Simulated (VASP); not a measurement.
# LiRh (P-6m2) in VASP: a series of runs, part 2 of 2

VASP 6.6.1. The steps go on from the part before.

## (5) Single point, PBEsol

This run uses another cell than the first one, of 13.57 Å³/atom, 1.096 times its volume.

Contents of INCAR:

```
SYSTEM = LiRh
PREC     = Accurate       ! precision mode
ENCUT    = 520            ! plane-wave cutoff, eV
EDIFF    = 1E-7           ! SCF threshold, eV
ISMEAR   = -1             ! smearing method
SIGMA    = 0.1            ! smearing width, eV
LREAL    = .FALSE.        ! projectors in reciprocal space
LASPH    = .TRUE.         ! aspherical terms in the spheres
NELM     = 100            ! most SCF steps
ALGO     = Normal         ! electronic algorithm
ISIF     = 2              ! what is computed and relaxed
LWAVE    = .FALSE.        ! write WAVECAR
LCHARG   = .TRUE.         ! write CHGCAR
GGA      = PS             ! functional
LELF     = .TRUE.         ! ELF
LVHAR    = .TRUE.       
NBANDS   = 16             ! bands
```

Contents of KPOINTS:

```
regular mesh
0
G
  12 12 7
  0 0 0
```

Contents of POSCAR:

```
LiRh
1.0
    2.6785621040      0.0000000000      0.0000000000
   -1.3392810520      2.3197036573      0.0000000000
    0.0000000000      0.0000000000      4.3694444495
Li Rh
1 1
Direct
    0.0000000000      0.0000000000      0.5000000000
    0.6666666667      0.3333333333      0.0000000000
```

The run is started by

```console
$ cat potpaw_PBE.64/Li_sv/POTCAR potpaw_PBE.64/Rh_pv/POTCAR > POTCAR
$ mpirun -np 1 vasp_std > vasp.out
```

Run time: 21 s. Hardware: 1 thread of Intel Xeon Platinum 8375C at 2.90GHz (Ice Lake), shared host; peak memory 0.16 GiB.

The run converged. Its results:

* Free energy: -10.3815 eV
* Band gap on the k mesh: zero (band 9 reaches 7.60 eV, above the bottom of band 10 at 6.05 eV)

Levels at points of the mesh, in eV from the Fermi level:
```
           k point  band 5  band 6  band 7  band 8  band 9  band 10  band 11  band 12  band 13  band 14
(0.00, 0.00, 0.00)   -5.88   -3.48   -2.08   -2.08    0.23     0.23     0.78     7.41    17.42    18.05
(0.50, 0.00, 0.00)   -4.73   -3.43   -1.91   -0.44    1.38     1.47     4.75     7.95     9.99    12.28
```

Caveat: the cutoff is under 1.25 times the usual one of these potentials, so pressure, stress and relaxed cells hold a basis-set (Pulay) error; the PAW data sets were made with another functional, which shifts forces and pressure a little.

## (6) Single point, PBEsol

This run uses another cell than the first one, of 13.97 Å³/atom, 1.128 times its volume.

Contents of INCAR:

```
SYSTEM = LiRh
  PREC = Accurate
  ENCUT = 520
  EDIFF = 1E-6
  ISMEAR = -1
  SIGMA = 0.1
  LREAL = .FALSE.
  LASPH = .TRUE.
  NELM = 60
  ALGO = Normal
  ISIF = 2
  LWAVE = .FALSE.
  LCHARG = .FALSE.
  GGA = PS
  NBANDS = 16
```

Contents of KPOINTS:

```
Automatic mesh
0
G
  12 12 7
  0 0 0
```

Contents of POSCAR:

```
LiRh
1.0
    2.7043190889      0.0000000000      0.0000000000
   -1.3521595445      2.3420098686      0.0000000000
    0.0000000000      0.0000000000      4.4114609159
Li Rh
1 1
Direct
    0.0000000000      0.0000000000      0.5000000000
    0.6666666667      0.3333333333      0.0000000000
```

Potentials or basis: VASP PAW PBE potentials, release 64 (Li_sv, Rh_pv).

The run is started by

```console
$ cat potpaw_PBE.64/Li_sv/POTCAR potpaw_PBE.64/Rh_pv/POTCAR > POTCAR
$ mpirun -np 1 vasp_std > vasp.out
```

OUTCAR:

```text
SYSTEM = LiRh
   PREC = Accurate
   ENCUT = 520
   EDIFF = 1E-6
   ISMEAR = -1
   LREAL = .FALSE.
   LASPH = .TRUE.
   NELM = 60
   ISIF = 2
   GGA = PS

 ion  position               nearest neighbor table
   1  0.000  0.000  0.500-   2 2.70   2 2.70   2 2.70   2 2.70   2 2.70   2 2.70
   2  0.667  0.333  0.000-   1 2.70   1 2.70   1 2.70   1 2.70   1 2.70   1 2.70

  LATTYP: Found a hexagonal cell.
 ALAT       =     2.7043190889
 C/A-ratio  =     1.6312649399

  Lattice vectors:

 A1 = (   2.7043190889,   0.0000000000,   0.0000000000)
 A2 = (  -1.3521595445,   2.3420098686,   0.0000000000)
 A3 = (   0.0000000000,   0.0000000000,   4.4114609159)

Analysis of symmetry for initial positions (statically):
=====================================================================
 Subroutine PRICEL returns:
 Original cell was already a primitive cell.

 Routine SETGRP: Setting up the symmetry group for a
 hexagonal supercell.

 Subroutine GETGRP returns: Found 12 space group operations
 (whereof 12 operations were pure point group operations)
 out of a pool of 24 trial point group operations.

The static configuration has the point symmetry D_3h.

Analysis of symmetry for dynamics (positions and initial velocities):
=====================================================================
 Subroutine PRICEL returns:
 Original cell was already a primitive cell.

 Routine SETGRP: Setting up the symmetry group for a
 hexagonal supercell.

 Subroutine GETGRP returns: Found 12 space group operations
 (whereof 12 operations were pure point group operations)
 out of a pool of 24 trial point group operations.

The dynamic configuration has the point symmetry D_3h.

 Subroutine INISYM returns: Found 12 space group operations
 (whereof 12 operations are pure point group operations),
 and found     1 'primitive' translations

----------------------------------------------------------------------------------------

                                     Primitive cell

  volume of cell :      27.9402

  direct lattice vectors                    reciprocal lattice vectors
     2.704319089  0.000000000  0.000000000     0.369778849  0.213491842  0.000000000
    -1.352159545  2.342009869  0.000000000     0.000000000  0.426983683  0.000000000
     0.000000000  0.000000000  4.411460916     0.000000000  0.000000000  0.226682276

  length of vectors
     2.704319089  2.704319814  4.411460916     0.426983798  0.426983683  0.226682276

  position of ions in fractional coordinates (direct lattice)
     0.000000000  0.000000000  0.500000000
     0.666666667  0.333333333  0.000000000

  ion indices of the primitive-cell ions
   primitive index   ion index
                 1           1
                 2           2

----------------------------------------------------------------------------------------

 KPOINTS: Automatic mesh

Automatic generation of k-mesh.
 Grid dimensions read from file:
 generate k-points for:   12   12    7

 Generating k-lattice:

  Cartesian coordinates                     Fractional coordinates (reciprocal lattice)
     0.030814904  0.017790987  0.000000000     0.083333333 -0.000000000  0.000000000
     0.000000000  0.035581974  0.000000000     0.000000000  0.083333333  0.000000000
     0.000000000  0.000000000  0.032383182     0.000000000  0.000000000  0.142857143

  Length of vectors
     0.035581983  0.035581974  0.032383182

  Shift w.r.t. Gamma in fractional coordinates (k-lattice)
     0.000000000  0.000000000  0.000000000

 Subroutine IBZKPT returns following result:
 ===========================================

 Found     76 irreducible k-points:

 Following reciprocal coordinates:
            Coordinates               Weight
  0.000000  0.000000  0.000000      1.000000
  0.083333 -0.000000  0.000000      6.000000
  0.166667 -0.000000  0.000000      6.000000
  0.250000 -0.000000  0.000000      6.000000
  0.333333 -0.000000  0.000000      6.000000
  0.416667 -0.000000  0.000000      6.000000
[... 16 lines left out ...]
  0.250000 -0.000000  0.142857     12.000000
  0.333333 -0.000000  0.142857     12.000000
 [... further k-points ...]
   k-points           NKPTS =     76   k-points in BZ     NKDIM =     76   number of bands    NBANDS=     16
   number of dos      NEDOS =    301   number of ions     NIONS =      2
   total plane-waves  NPLWV =  14400
   dimension x,y,z NGX =    20 NGY =   20 NGZ =   36
   dimension x,y,z NGXF=    40 NGYF=   40 NGZF=   72
   ions per type =               1   1
   NGX,Y,Z   is equivalent  to a cutoff of  12.29, 12.29, 13.57 a.u.
   NGXF,Y,Z  is equivalent  to a cutoff of  24.59, 24.59, 27.13 a.u.
 SYSTEM =  LiRh
   PREC   = accura    normal or accurate (medium, high low for compatibility)
   ISTART =      0    job   : 0-new  1-cont  2-samecut
   ICHARG =      2    charge: 1-file 2-atom 10-const
   ISPIN  =      1    spin polarized calculation?
   LNONCOLLINEAR =      F non collinear calculations
   LSORBIT =      F    spin-orbit coupling
   LASPH  =      T    aspherical Exc in radial PAW
   ENCUT  =  520.0 eV  38.22 Ry    6.18 a.u.   5.03  5.03  8.20*2*pi/ulx,y,z
   NELM   =     60;   NELMIN=  2; NELMDL= -5     # of ELM steps
   EDIFF  = 0.1E-05   stopping-criterion for ELM
   LREAL  =      F    real-space projection
   EDIFFG = 0.1E-04   stopping-criterion for IOM
   NSW    =      0    number of steps for IOM
   IBRION =     -1    ionic relax: 0-MD 1-quasi-New 2-CG
   NFREE  =      0    steps in history (QN), initial steepest desc. (CG)
   ISIF   =      2    stress and relaxation
   ISYM   =      2    0-nonsym 1-usesym 2-fastsym
   POTIM  = 0.5000    time-step for ionic-motion
   TEBEG  =    0.0;   TEEND  =   0.0 temperature during run
   PSTRESS=    0.0 pullay stress
   NELECT =      18.0000    total number of electrons
   NUPDOWN=      -1.0000    fix difference up-down
   EMIN   =  10.00;   EMAX   =-10.00  energy-range for DOS
   EFERMI =   0.00;   METHOD = LEGACY
   ISMEAR =    -1;   SIGMA  =   0.10  broadening in eV -4-tet -1-fermi 0-gaus
   EFERMI_NEDOS =   21; number of points for ismear=-14 and -15
   IALGO  =     38    algorithm
   IMIX   =      4    mixing-type and parameters
     AMIX     =   0.40;   BMIX     =  1.00
     AMIX_MAG =   1.60;   BMIX_MAG =  1.00
  volume/ion in A,a.u.               =      13.97        94.27
  Fermi-wavevector in a.u.,A,eV,Ry     =   1.413913  2.671908 27.200080  1.999149
  Thomas-Fermi vector in A             =   2.535509
   LORBIT       =      0    0 simple, 1 ext, 2 COOP (PROOUT), +10 PAW based schemes
   GGA     = PS    functional components
   LHFCALC =     F    Hartree Fock is set to
   AEXX    =    0.0000 exact exchange contribution
   IVDW    =     0    specifies the selected vdW correction
   LEPSILON=     F    determine dielectric tensor
   LRPA    =     F    only Hartree local field effects (RPA)
 non-spin polarized calculation
  energy-cutoff  :      520.00
  volume of cell :       27.94
 maximum number of plane-waves:       767
 NGX is ok and might be reduce to    20
   NGX =  9   NGY =  9   NGZ = 17

 number of electron      18.0000002 magnetization

 Free energy of the ion-electron system (eV)
  ---------------------------------------------------
  ext. energy  EPLUGINS =         0.00000000
  ---------------------------------------------------
  free energy    TOTEN  =       -10.34555843 eV

  energy without entropy =      -10.29857786  energy(sigma->0) =      -10.32206814

 E-fermi :   5.9167     XC(G=0): -11.1182

 val. band max:        5.8104761687   @ k =   0.2500  -0.0000   0.0000
 cond. band min:       5.9316900197   @ k =   0.1667  -0.0000   0.4286
 fundamental gap:      0.1212138510
 Fermi energy:         5.9167292396

 k-point     1 :       0.0000    0.0000    0.0000
  band No.  band energies     occupation
      1     -39.7445      2.00000
      2     -39.7445      2.00000
      3     -39.6241      2.00000
      4     -38.6709      2.00000
      5       0.1684      2.00000
      6       2.5619      2.00000
[... 8 lines left out ...]
     15      23.6728      0.00000
     16      26.5536      0.00000
[... 419 lines left out ...]
 k-point    24 :       0.3333   -0.0000    0.1429
  band No.  band energies     occupation
      1     -40.1448      2.00000
      2     -39.8408      2.00000
      3     -39.5689      2.00000
      4     -38.6305      2.00000
      5       1.6899      2.00000
      6       2.9917      2.00000
[... 8 lines left out ...]
     15      20.1104      0.00000
     16      22.8660      0.00000

 [... further k-points ...]

------------------------ aborting loop because EDIFF is reached ----------------------------------------

  FORCE on cell =-STRESS in cart. coord.  units (eV):
  Direction    XX          YY          ZZ          XY          YZ          ZX
  --------------------------------------------------------------------------------------
  -------------------------------------------------------------------------------------
  Total       -1.8882265     -1.8882278     -0.7889277      0.0000000     -0.0000000      0.0000000
  in kB     -108.2768417   -108.2769191    -45.2395935      0.0000000     -0.0000000      0.0000000
  external PRESSURE =     -87.2644514 kB  Pullay stress =       0.0000000 kB

 VOLUME and BASIS-vectors are now :
 -----------------------------------------------------------------------------
  energy-cutoff  :      520.00
  volume of cell :       27.94
      direct lattice vectors                 reciprocal lattice vectors
     2.704319089  0.000000000  0.000000000     0.369778849  0.213491842  0.000000000
    -1.352159545  2.342009869  0.000000000     0.000000000  0.426983683  0.000000000
     0.000000000  0.000000000  4.411460916     0.000000000  0.000000000  0.226682276

 POSITION                                       TOTAL-FORCE (eV/Angst)
 -----------------------------------------------------------------------------------
      0.00000      0.00000      2.20573         0.000000     -0.000000      0.000000
      1.35216      0.78067      0.00000        -0.000000      0.000000      0.000000
 -----------------------------------------------------------------------------------
    total drift:                               -0.000000      0.000000      0.000000

  FREE ENERGIE OF THE ION-ELECTRON SYSTEM (eV)
  ---------------------------------------------------
  free  energy   TOTEN  =       -10.3455584321 eV

  energy  without entropy=      -10.2985778551  energy(sigma->0) =      -10.32206814
```

stdout:

```text
POSCAR found type information on POSCAR LiRh
 POSCAR found :  2 types and       2 ions
 scaLAPACK will be used
 -----------------------------------------------------------------------------
|                                                                             |
|                                                                             |
|     You enforced a specific xc type in the INCAR file but a different       |
|     I HOPE YOU KNOW WHAT YOU ARE DOING!                                     |
|                                                                             |
 -----------------------------------------------------------------------------

 LDA part: xc-table for (Slater+PW92), standard interpolation
 POSCAR, INCAR and KPOINTS ok, starting setup
 FFT: planning ... GRIDC
 FFT: planning ... GRID_SOFT
 FFT: planning ... GRID
 WAVECAR not read
 entering main loop
```

It took 22 s on 1 thread of Intel Xeon Platinum 8375C at 2.90GHz (Ice Lake), shared host; peak memory 0.16 GiB.

What came out:

```
Free energy            : -10.3456 eV
Band gap on the k mesh : zero (band 9 reaches 7.23 eV, above the bottom of band 10 at 5.75 eV)
```

Levels at points of the mesh, in eV from the Fermi level:
```tsv
k point	band 5	band 6	band 7	band 8	band 9	band 10	band 11	band 12	band 13	band 14
(0.00, 0.00, 0.00)	-5.75	-3.35	-1.99	-1.99	0.22	0.22	0.81	7.21	17.34	17.76
(0.50, 0.00, 0.00)	-4.55	-3.28	-1.83	-0.42	1.31	1.45	4.63	7.85	9.80	12.05
```

Caveat: the cutoff is under 1.25 times the usual one of these potentials, so pressure, stress and relaxed cells hold a basis-set (Pulay) error; the PAW data sets were made with another functional, which shifts forces and pressure a little.

## (7) The runs side by side

| cell | gap on the mesh (eV) |
| --- | --- |
| a = 2.598, b = 2.598, c = 4.238 Å, angles 90.0, 90.0, 120.0°, 2 atoms | none |
| a = 2.626, b = 2.626, c = 4.283 Å, angles 90.0, 90.0, 120.0°, 2 atoms | none |
| a = 2.652, b = 2.652, c = 4.327 Å, angles 90.0, 90.0, 120.0°, 2 atoms | none |
| a = 2.679, b = 2.679, c = 4.369 Å, angles 90.0, 90.0, 120.0°, 2 atoms | none |
| a = 2.704, b = 2.704, c = 4.411 Å, angles 90.0, 90.0, 120.0°, 2 atoms | none |

Alike in all rows: task single point; level PBEsol; potentials or basis VASP PAW PBE potentials, release 64 (Li_sv, Rh_pv); no spin polarisation; k mesh 12 × 12 × 7; cutoff (eV) 520; smearing fermi-dirac 0.1 eV.

Caveats: the cutoff is under 1.25 times the usual one of these potentials, so pressure, stress and relaxed cells hold a basis-set (Pulay) error; the PAW data sets were made with another functional, which shifts forces and pressure a little.

Absolute energies hang on the potentials; compare differences alone.
